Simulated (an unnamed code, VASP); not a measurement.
# InP: VASP beside the unnamed code

One calculation is typed for both programs; each brings its own data sets. How far apart do they land? Of the first pair: The structure shown is the end of the unnamed-code relaxation below.

Program: the unnamed code. Level of theory: plane waves, with VASP 6.6.1 beside it; r2SCAN. Results are calculated unless marked as measured.

### Step 1. Set-up

Symmetry: I-4m2, No. 119, tetragonal system. Conventional cell: a = 4.135 Å, b = 4.135 Å, c = 6.085 Å, α = 90.00°, β = 90.00°, γ = 90.00°. Nearest to P lie 4 In at 2.57 Å. In has 4 P at 2.57 Å nearest. Farther neighbours are not listed.

Coordinates:

```cif
data_structure
_symmetry_space_group_name_H-M 'I-4m2'
_symmetry_Int_Tables_number 119
_cell_length_a 4.1348
_cell_length_b 4.1348
_cell_length_c 6.0846
_cell_angle_alpha 90.000
_cell_angle_beta 90.000
_cell_angle_gamma 90.000
_cell_volume 104.03
loop_
_atom_site_label
_atom_site_type_symbol
_atom_site_symmetry_multiplicity
_atom_site_Wyckoff_symbol
_atom_site_fract_x
_atom_site_fract_y
_atom_site_fract_z
_atom_site_occupancy
P1 P 2 c 0.00000 0.50000 0.25000 1
In1 In 2 a 0.00000 0.00000 0.00000 1
```

### Step 2. The unnamed code: relaxation, r2SCAN

The unnamed code runs on its PAW soft_1 files.

This run makes the geometry at which the two programs are then compared.

File input.yaml:

```yaml
crystal:
  lattice:
    - [0.0, 2.9335575014, 3.0422803899]
    - [2.9335575014, 0.0, 3.0422803899]
    - [2.9335575014, 2.9335575014, 0.0]
  atoms:
    - { symbol: P, position: [0.75, 0.75, 0.75] }
    - { symbol: In, position: [0.0, 0.0, 0.0] }
  conventional_axes: [[-1, 1, 1], [1, -1, 1], [1, 1, -1]]
kpoints:
  mp_grid: { grid: [12, 12, 12] }
hamiltonian:
  xc: r2scan
  pseudopotentials: { kind: paw, paw: { folder: soft_1 } }
scf:
  occupations: { method: gaussian, width: 0.02 }
output:
  forces: true
  stress: true
  eigenvalues: true
relax:
  adjacent_minimum: "off"
  f_tol: 0.001
  max_steps: 60
  cell: { stress_tol: 0.01, fix: [c, angles] }
```

The run is started by

```console
> dft run input.yaml --threads 4 --pin off --max-ram 10240MiB --backend cpu --events-out ev --progress --plain --runs-dir out
```

Numbers of over 12 decimals in the logs are rounded to 6 here.

Log:

```text
Engine: dft, aarch64-unknown-linux-gnu
Pseudopotentials: kind: paw
Pseudopotential: P, paw, valence charge 5, recommended cutoff 500 eV (meta_gga), soft_1/P.paw
Pseudopotential: In, paw, valence charge 13, recommended cutoff 500 eV (meta_gga), soft_1/In.paw
Functional definition: r2SCAN
  parameter k0 = 0.174
  parameter k1 = 0.065
  parameter a1 = 4.9479
  exchange = r2scan_x(k0 = k0, k1 = k1, a1 = a1)
  correlation = r2scan_c
Crystal: 2 atoms, lattice volume = 52.362 Å³
Basis set: ecut = 500 eV, 1347 PW (Γ), exchange–correlation on 128×128×128 points (64 copies of the dense FFT grid, shifted against one another)
Bands: 13, of which v1, the nominal top of the filled ones, is band 9 counted from 1 (8 counted from 0)
Symmetry: 8 space group operations
Space group: I-4m2 (ITA 119), of the structure as read, at distance tolerance 3.7e-5 Å
k-points: 163 of 1728 (time reversal used)
Non-local potential: P, projectors of the file, l = 0: 2, l = 1: 2, l = 2: 1
Non-local potential: In, projectors of the file, l = 0: 2, l = 1: 2, l = 2: 2, l = 3: 1
PAW form: soft (Blöchl's): semilocal exchange-correlation on the pseudo side does not see the compensation charge
PAW frozen core: P, regenerated for the run's functional (the file was generated under x = pbe(κ = 0.804, μ = 0.219515), c = pbe(β = 0.066725))
PAW frozen core: In, regenerated for the run's functional (the file was generated under x = pbe(κ = 0.804, μ = 0.219515), c = pbe(β = 0.066725))
PAW one-centre angular grid: P, 302 points (default); XC on 160 Gauss nodes
PAW one-centre angular grid: In, 590 points (default); XC on 160 Gauss nodes
Initial density: superposition of atomic densities (chi_scale 0.1, normalization cell, long waves kept (reshape's long-wave potential 0.00 eV rms))
Initial wavefunctions: pseudopotential atomic-orbital guess
Functional: x = r2scan, c = r2scan; τ floored in thin density (d = 2e-4 eV/Å³)
SCF iter   1: F=—  HF=-6371.871981 eV  |F-HF|=—  |Δ(HF+E_count)|=         —  Δρ=3.45e-2  dr2=7.83e-1  dr2_τ=2.10e-2  ethr=3.10e-3  ⟨swp⟩=6.6  Hψ=15030  notcnv=0
preconditioner: auto → none  [insulator: Δε(μ)=0.980 eV  Ē_g=15.160 eV  σ=0.020 eV  W_gap=1.00  n_scr=14 (ndim 8)  ℏωp=21.8 eV  f_vac=0.000  D(μ)=0.00/eV (n_scr^D=0)  ε∞_Penn≈3.1]
SCF iter   2: F=—  HF=-6371.777279 eV  |F-HF|=—  |Δ(HF+E_count)|=   9.47e-2  Δρ=1.62e-2  dr2=8.61e-2  dr2_τ=1.99e-3  ethr=3.10e-3  ⟨swp⟩=2.9  Hψ=4647  notcnv=0
SCF iter   3: F=—  HF=-6371.791179 eV  |F-HF|=—  |Δ(HF+E_count)|=   1.39e-2  Δρ=6.03e-3  dr2=1.43e-2  dr2_τ=4.97e-4  ethr=4.78e-4  ⟨swp⟩=2.7  Hψ=3444  notcnv=0
SCF iter   4: F=—  HF=-6371.792694 eV  |F-HF|=—  |Δ(HF+E_count)|=   1.52e-3  Δρ=8.78e-4  dr2=3.37e-4  dr2_τ=1.12e-5  ethr=7.96e-5  ⟨swp⟩=3.2  Hψ=4267  notcnv=0
SCF iter   5: F=—  HF=-6371.792591 eV  |F-HF|=—  |Δ(HF+E_count)|=   1.03e-4  Δρ=1.68e-4  dr2=6.03e-6  dr2_τ=4.06e-7  ethr=1.87e-6  ⟨swp⟩=2.0  Hψ=3679  notcnv=0
SCF iter   6: F=—  HF=-6371.792594 eV  |F-HF|=—  |Δ(HF+E_count)|=   2.71e-6  Δρ=2.50e-5  dr2=4.66e-7  dr2_τ=7.37e-9  ethr=3.35e-8  ⟨swp⟩=3.0  Hψ=3579  notcnv=0
SCF iter   7: F=-6371.792594 eV  HF=-6371.792594 eV  |F-HF|=1.59e-9  |Δ(HF+E_count)|=   5.64e-8  Δρ=3.83e-6  dr2=8.99e-9  dr2_τ=9.90e-11  ethr=5.56e-10  ⟨swp⟩=7.1  Hψ=11340  notcnv=0
SCF 1 converged in 7 iterations: F = -6371.792594 eV  dr2 = 8.99e-9
  greatest PAW one-centre occupation: 0.981 electrons in one spin orbital (limit 2), on the In atom at site 1 (counted from 0), in its partial waves of l = 2
relax step   1: F+E_penalty+E_count = -6371.79259380 eV  Δ(F+E_penalty+E_count) = +0.000e0 eV  max|allowed force component| = 1.388e-16 eV/Å  Δτ_max = 0.0000 Å  P = -1.065 GPa  Ω = 52.362 Å³  fix = [c, alpha, beta, gamma]  reactions: c -2.232 GPa  (7 SCF iters, dr2 threshold 1.00e-7 eV, accepted)
[...]
relax step   2: F+E_penalty+E_count = -6371.79312059 eV  Δ(F+E_penalty+E_count) = -5.268e-4 eV  max|allowed force component| = 2.012e-16 eV/Å  Δτ_max = 0.0000 Å  P = -0.545 GPa  Ω = 51.937 Å³  energy of the carried Pulay correction = +2.255e-5 eV  fix = [c, alpha, beta, gamma]  reactions: c -1.851 GPa  (4 SCF iters, dr2 threshold 2.00e-7 eV, accepted)
[...]
relax step   3: F+E_penalty+E_count = -6371.79314161 eV  Δ(F+E_penalty+E_count) = -2.101e-5 eV  max|allowed force component| = 1.058e-16 eV/Å  Δτ_max = 0.0000 Å  P = -0.641 GPa  Ω = 52.014 Å³  energy of the carried Pulay correction = +1.846e-5 eV  fix = [c, alpha, beta, gamma]  reactions: c -1.920 GPa  (4 SCF iters, dr2 threshold 2.87e-8 eV, accepted)
[...]
relax step   4: F+E_penalty+E_count = -6371.79312336 eV  Δ(F+E_penalty+E_count) = +1.824e-5 eV  max|allowed force component| = 1.110e-16 eV/Å  Δτ_max = 0.0000 Å  P = -0.642 GPa  Ω = 52.014 Å³  fix = [c, alpha, beta, gamma]  reactions: c -1.921 GPa  stress off target by 2.18e-3 GPa on what of the cell is left free  SCF on the basis re-selected at this cell (its energy is not comparable with the rows above)  (5 SCF iters)
basis re-selected at this cell: Δ(F+E_penalty+E_count) = +1.824e-5 eV, ΔP = -0.000 GPa vs the last step (what re-selecting the basis moved, of the pressure what is left beyond the Pulay correction that the steps carried, after the strain that the cell walked since its last selection, with what the two solves' SCF thresholds leave and, on support functions, any second-order correction that the steps lacked; it is no m [...]
SCF converged after 5 iterations
Free energy (F): -6371.793123 eV
Harris-Foulkes:  -6371.793123 eV  (|F-HF|=1.82e-12)
Internal energy: -6371.793123 eV  (E = F + TS)
E sigma→0 (E₀):  -6371.793123 eV
Fermi energy:    6.953493 eV
--- Per-component energies (eV) ---
  E_band       = -66.982152
  E_kinetic    = 286.423574
  E_local      = -1351.486080  (includes V_loc(G=0)·N_el)
  E_nonlocal   = 359.161614
  E_hartree    = 542.532254
  E_xc         = -198.992117
  E_vxc        = -158.970067  (∫ρ·V_xc dr)
  E_paw        = -4802.694734  (= ΣΔE_a)
  E_vpaw       = -296.525251  (= ΣTr[D̂ρ^β])
  E_aug_tail   = -0.000081  (compensation charges beyond the density's cutoff)
  E_vtau       = 9.349629  (kinetic-family band-sum trace: ∫τ·v_τ [+ j·A + Jᵃ·Aᵃ] dr)
  E_ewald      = -1207.612261
  E_core_change = 0.874707  (= ΣΔE_core)
  E_smearing   = -0.000000  (= −TS)
  E_closure    = 0.000000  (closes the sum)
  Σ components = -6371.793123   (vs F -6371.793123, Δ=0.00e0)
--- Forces (eV/Å), atoms counted from 1 ---
  atom   1  P     -0.00000000    -0.00000000     0.00000000
  atom   2  In    -0.00000000     0.00000000    -0.00000000
  max |Σ_I F_I| component: 8.33e-17 eV/Å
--- Stress (GPa, compression-positive) ---
       -0.002182       0.000000      -0.000000
        0.000000      -0.002182       0.000000
       -0.000000       0.000000      -1.920622
  P = ⅓ Tr σ = -0.6417 GPa (-6.417 kbar)
--- Band table (eV; the first three rows and the last of 163) ---
  k-point 0: bands = [... 5 lower, -5.3290, 6.3025, 6.5067, 6.5067, 7.4000, 10.8494, 10.8494, 10.9210]
  k-point 1: bands = [... 5 lower, -5.2491, 5.5630, 6.2874, 6.4270, 8.0263, 10.8590, 10.9860, 11.0621]
  k-point 2: bands = [... 5 lower, -5.0167, 4.2882, 6.0568, 6.2302, 8.4904, 11.1369, 11.3107, 11.4215]
  k-point 162: bands = [... 5 lower, -3.0917, 0.5470, 4.2959, 4.2959, 8.6529, 9.2214, 15.8273, 16.5173]
--- Relaxed structure (3 steps of the walk, 3 accepted, 1 SCFs on fresh bases) ---
  F+E_penalty+E_count = -6371.79312336 eV   max|allowed force component| = 1.110e-16 eV/Å   (the final SCF, on the basis selected at the relaxed cell)
  cell:  # Å, volume = 52.0137 Å³
    - [0, 2.923777, 3.0422803899]
    - [2.923777, 0, 3.0422803899]
    - [2.923777, 2.923777, 0]
  atoms:
    - { symbol: P, position: [0.75, 0.75, 0.750000] }
    - { symbol: In, position: [0, 0, 0] }
```

The job ended after 66 s (4 threads of Arm Neoverse N1, shared host; peak memory 0.63 GiB).

### Step 3. VASP: single point, r2SCAN, cell relaxed in part, pair 1

The same cell, functional, mesh and smearing now go to VASP, with its own data sets.

Lines of VASP's logs that name or quote its potential files are left out.

File INCAR:

```
SYSTEM = InP
PREC = Accurate
ENCUT = 550
EDIFF = 1E-06
NELM = 120
ISMEAR = 0
SIGMA = 0.02
LREAL = .FALSE.
ALGO = Normal
METAGGA = R2SCAN
LASPH = .TRUE.
NBANDS = 15
LORBIT = 11
LWAVE = .FALSE.
LCHARG = .FALSE.
ISIF = 2
GGA_COMPAT = .FALSE.
EFERMI = MIDGAP
LMIXTAU = .TRUE.
KPAR = 2
```

File POSCAR:

```
InP
1.0
    0.0000000000      2.9237768606      3.0422803899
    2.9237768606      0.0000000000      3.0422803899
    2.9237768606      2.9237768606      0.0000000000
P In
1 1
Direct
    0.7500000000      0.7500000000      0.7500000000
    0.0000000000      0.0000000000      0.0000000000
```

File KPOINTS:

```
Automatic mesh
0
Gamma
12 12 12
0 0 0
```

PAW data sets: P and In_d (PBE family, release 64).

The run is started by

```console
> mpirun -np 2 vasp_std
```

Log:

```text
[banner, memory and clock lines left out]
running    2 mpi-ranks, on    1 nodes
 distrk:  each k-point on    1 cores,    2 groups
 distr:  one band on    1 cores,    1 groups

 POSCAR found type information on POSCAR P In
 POSCAR found :  2 types and       2 ions
|                                                                             |
|               ----> ADVICE to this user running VASP <----                  |
|                                                                             |
|     You enforced a specific xc type in the INCAR file but a different       |
|     [... a line on the potential file left out ...]
|     I HOPE YOU KNOW WHAT YOU ARE DOING!                                     |
|                                                                             |

 LDA part: xc-table for (None), standard interpolation
 POSCAR, INCAR and KPOINTS ok, starting setup
 FFT: planning ... GRIDC
 FFT: planning ... GRID_SOFT
 FFT: planning ... GRID
 WAVECAR not read
 entering main loop
       N       E                     dE             d eps       ncg     rms          rms(c)
DAV:   1     0.923165820284E+02    0.92317E+02   -0.89333E+03  4925   0.142E+03
DAV:   2    -0.275527424093E+02   -0.11987E+03   -0.11507E+03  5317   0.327E+02
DAV:   3    -0.356659518463E+02   -0.81132E+01   -0.80577E+01  6409   0.842E+01
DAV:   4    -0.358894756019E+02   -0.22352E+00   -0.22344E+00  6247   0.149E+01
DAV:   5    -0.358995693555E+02   -0.10094E-01   -0.10093E-01  7471   0.266E+00    0.712E+00
DAV:   6    -0.322738876031E+02    0.36257E+01   -0.21140E+00  6122   0.334E+01    0.389E+00
DAV:   7    -0.322892391008E+02   -0.15351E-01   -0.65355E-01  5611   0.112E+01    0.228E+00
DAV:   8    -0.322166734018E+02    0.72566E-01   -0.34321E-01  4939   0.711E+00    0.131E+00
DAV:   9    -0.322066179813E+02    0.10055E-01   -0.24775E-01  4904   0.491E+00    0.559E-01
DAV:  10    -0.321904640316E+02    0.16154E-01   -0.17621E-02  5282   0.126E+00    0.221E-01
DAV:  11    -0.322881540832E+02   -0.97690E-01   -0.69973E-02  4890   0.242E+00    0.212E-01
DAV:  12    -0.322860665904E+02    0.20875E-02   -0.27200E-03  6891   0.604E-01    0.898E-02
DAV:  13    -0.322898894032E+02   -0.38228E-02   -0.21559E-03  5086   0.493E-01    0.477E-02
DAV:  14    -0.322899878181E+02   -0.98415E-04   -0.68495E-05  6915   0.875E-02    0.280E-02
DAV:  15    -0.322899928350E+02   -0.50169E-05   -0.25389E-05  5324   0.558E-02    0.184E-02
DAV:  16    -0.322900025781E+02   -0.97431E-05   -0.77359E-06  5499   0.391E-02    0.860E-03
DAV:  17    -0.322900256119E+02   -0.23034E-04   -0.11642E-05  5247   0.396E-02    0.122E-02
DAV:  18    -0.322900310729E+02   -0.54610E-05   -0.33928E-06  5352   0.274E-02    0.100E-02
DAV:  19    -0.322900311320E+02   -0.59039E-07   -0.59773E-07  4958   0.907E-03
   1 F= -.32290031E+02 E0= -.32290031E+02  d E =0.000000E+00
```

Hardware: 2 MPI ranks of AMD EPYC 9R45 (Zen 5), shared host.

OUTCAR, selected parts (step 3):

```text
ion  position               nearest neighbor table
   1  0.750  0.750  0.750-   2 2.57   2 2.57   2 2.57   2 2.57
   2  0.000  0.000  0.000-   1 2.57   1 2.57   1 2.57   1 2.57

  LATTYP: Found a body centered tetragonal cell.
 ALAT       =     4.1348448896
 C/A-ratio  =     1.4715330181

 Subroutine GETGRP returns: Found  8 space group operations
 (whereof  8 operations were pure point group operations)

The static configuration has the point symmetry D_2d.

 Found    163 irreducible k-points:

   k-points           NKPTS =    163   k-points in BZ     NKDIM =    163   number of bands    NBANDS=     15

   dimension x,y,z NGX =    32 NGY =   32 NGZ =   32
   dimension x,y,z NGXF=    64 NGYF=   64 NGZF=   64

   ENCUT  =  550.0 eV  40.42 Ry    6.36 a.u.   8.07  8.07  7.91*2*pi/ulx,y,z

   NELECT =      18.0000    total number of electrons

 k-points in reciprocal lattice and weights: Automatic mesh
   0.00000000  0.00000000  0.00000000       0.001
   0.08333333 -0.00000000  0.00000000       0.005
   0.16666667 -0.00000000  0.00000000       0.005
   0.25000000 -0.00000000  0.00000000       0.005
   0.33333333  0.00000000  0.00000000       0.005
   0.41666667 -0.00000000  0.00000000       0.005
   0.50000000 -0.00000000  0.00000000       0.002
   0.08333333  0.08333333  0.00000000       0.001
   0.16666667  0.08333333  0.00000000       0.005
[...]
-0.33333333  0.16666667  0.50000000       0.002
  -0.25000000  0.25000000  0.50000000       0.001

 average (electrostatic) potential at core
       1 -86.0752       2-101.5517

 E-fermi :   5.1738

 k-point     1 :       0.0000    0.0000    0.0000
  band No.  band energies     occupation
    ...
      5      -9.7757      2.00000
      6      -7.1130      2.00000
      7       4.5186      2.00000
      8       4.7237      2.00000
      9       4.7237      2.00000
     10       5.6240      0.00000
     11       9.0805      0.00000
     12       9.0805      0.00000
     13       9.1540      0.00000
     14      13.5793      0.00000
    ...

 k-point     2 :       0.0833   -0.0000    0.0000
  band No.  band energies     occupation
    ...
      5      -9.7754      2.00000
      6      -7.0328      2.00000
      7       3.7812      2.00000
      8       4.5040      2.00000
      9       4.6440      2.00000
     10       6.2496      0.00000
     11       9.0883      0.00000
     12       9.2174      0.00000
     13       9.2948      0.00000
     14      13.7710      0.00000
    ...

 k-point     3 :       0.1667   -0.0000    0.0000
  band No.  band energies     occupation
    ...
      5      -9.7739      2.00000
      6      -6.7998      2.00000
      7       2.5065      2.00000
      8       4.2734      2.00000
      9       4.4473      2.00000
     10       6.7154      0.00000
     11       9.3645      0.00000
     12       9.5429      0.00000
     13       9.6523      0.00000
     14      13.4593      0.00000
    ...

  Total       -0.0355457     -0.0355457     -0.6639193      0.0000000     -0.0000000      0.0000000
  in kB       -1.0949137     -1.0949137    -20.4507012      0.0000000     -0.0000000      0.0000000
  external PRESSURE =      -7.5468429 kB  Pullay stress =       0.0000000 kB

  energy-cutoff  :      550.00
  volume of cell :       52.01
      direct lattice vectors                 reciprocal lattice vectors
     0.000000000  2.923776861  3.042280390    -0.171011682  0.171011682  0.164350400
     2.923776861  0.000000000  3.042280390     0.171011682 -0.171011682  0.164350400
     2.923776861  2.923776861  0.000000000     0.171011682  0.171011682 -0.164350400

 POSITION                                       TOTAL-FORCE (eV/Angst)
 -----------------------------------------------------------------------------------
      4.38567      4.38567      4.56342        -0.000000     -0.000000     -0.000000
      0.00000      0.00000      0.00000         0.000000      0.000000      0.000000
 -----------------------------------------------------------------------------------
    total drift:                                0.000000      0.000000      0.000000

  FREE ENERGIE OF THE ION-ELECTRON SYSTEM (eV)
  ---------------------------------------------------
  free  energy   TOTEN  =       -32.2900311320 eV

  energy  without entropy=      -32.2900311320  energy(sigma->0) =      -32.29003113

 total charge
# of ion       s       p       d       tot
------------------------------------------
    1        1.019   1.497   0.000   2.516
    2        0.816   0.768   9.899  11.483
--------------------------------------------------
tot          1.835   2.265   9.899  13.999

[... 3 further parts left out ...]
```

The run ends at a pressure of -0.75 GPa.

(Continued in part 2 of 2.)

[Lines on the potential files, build, host, timing and source positions are cut from VASP's logs without a mark.]

[Logs are printed without paths, hosts, clocks, repeated set-up lines and the standing remarks that a program may print on its own settings, such as how far it seeks lower states.]

[Hosts, paths, dates, database ids (printed as entryN), source tags and the programs' standing remarks are cut or masked in the printed files.]

[VASP runs that did not converge can be left out without a line of their own.]
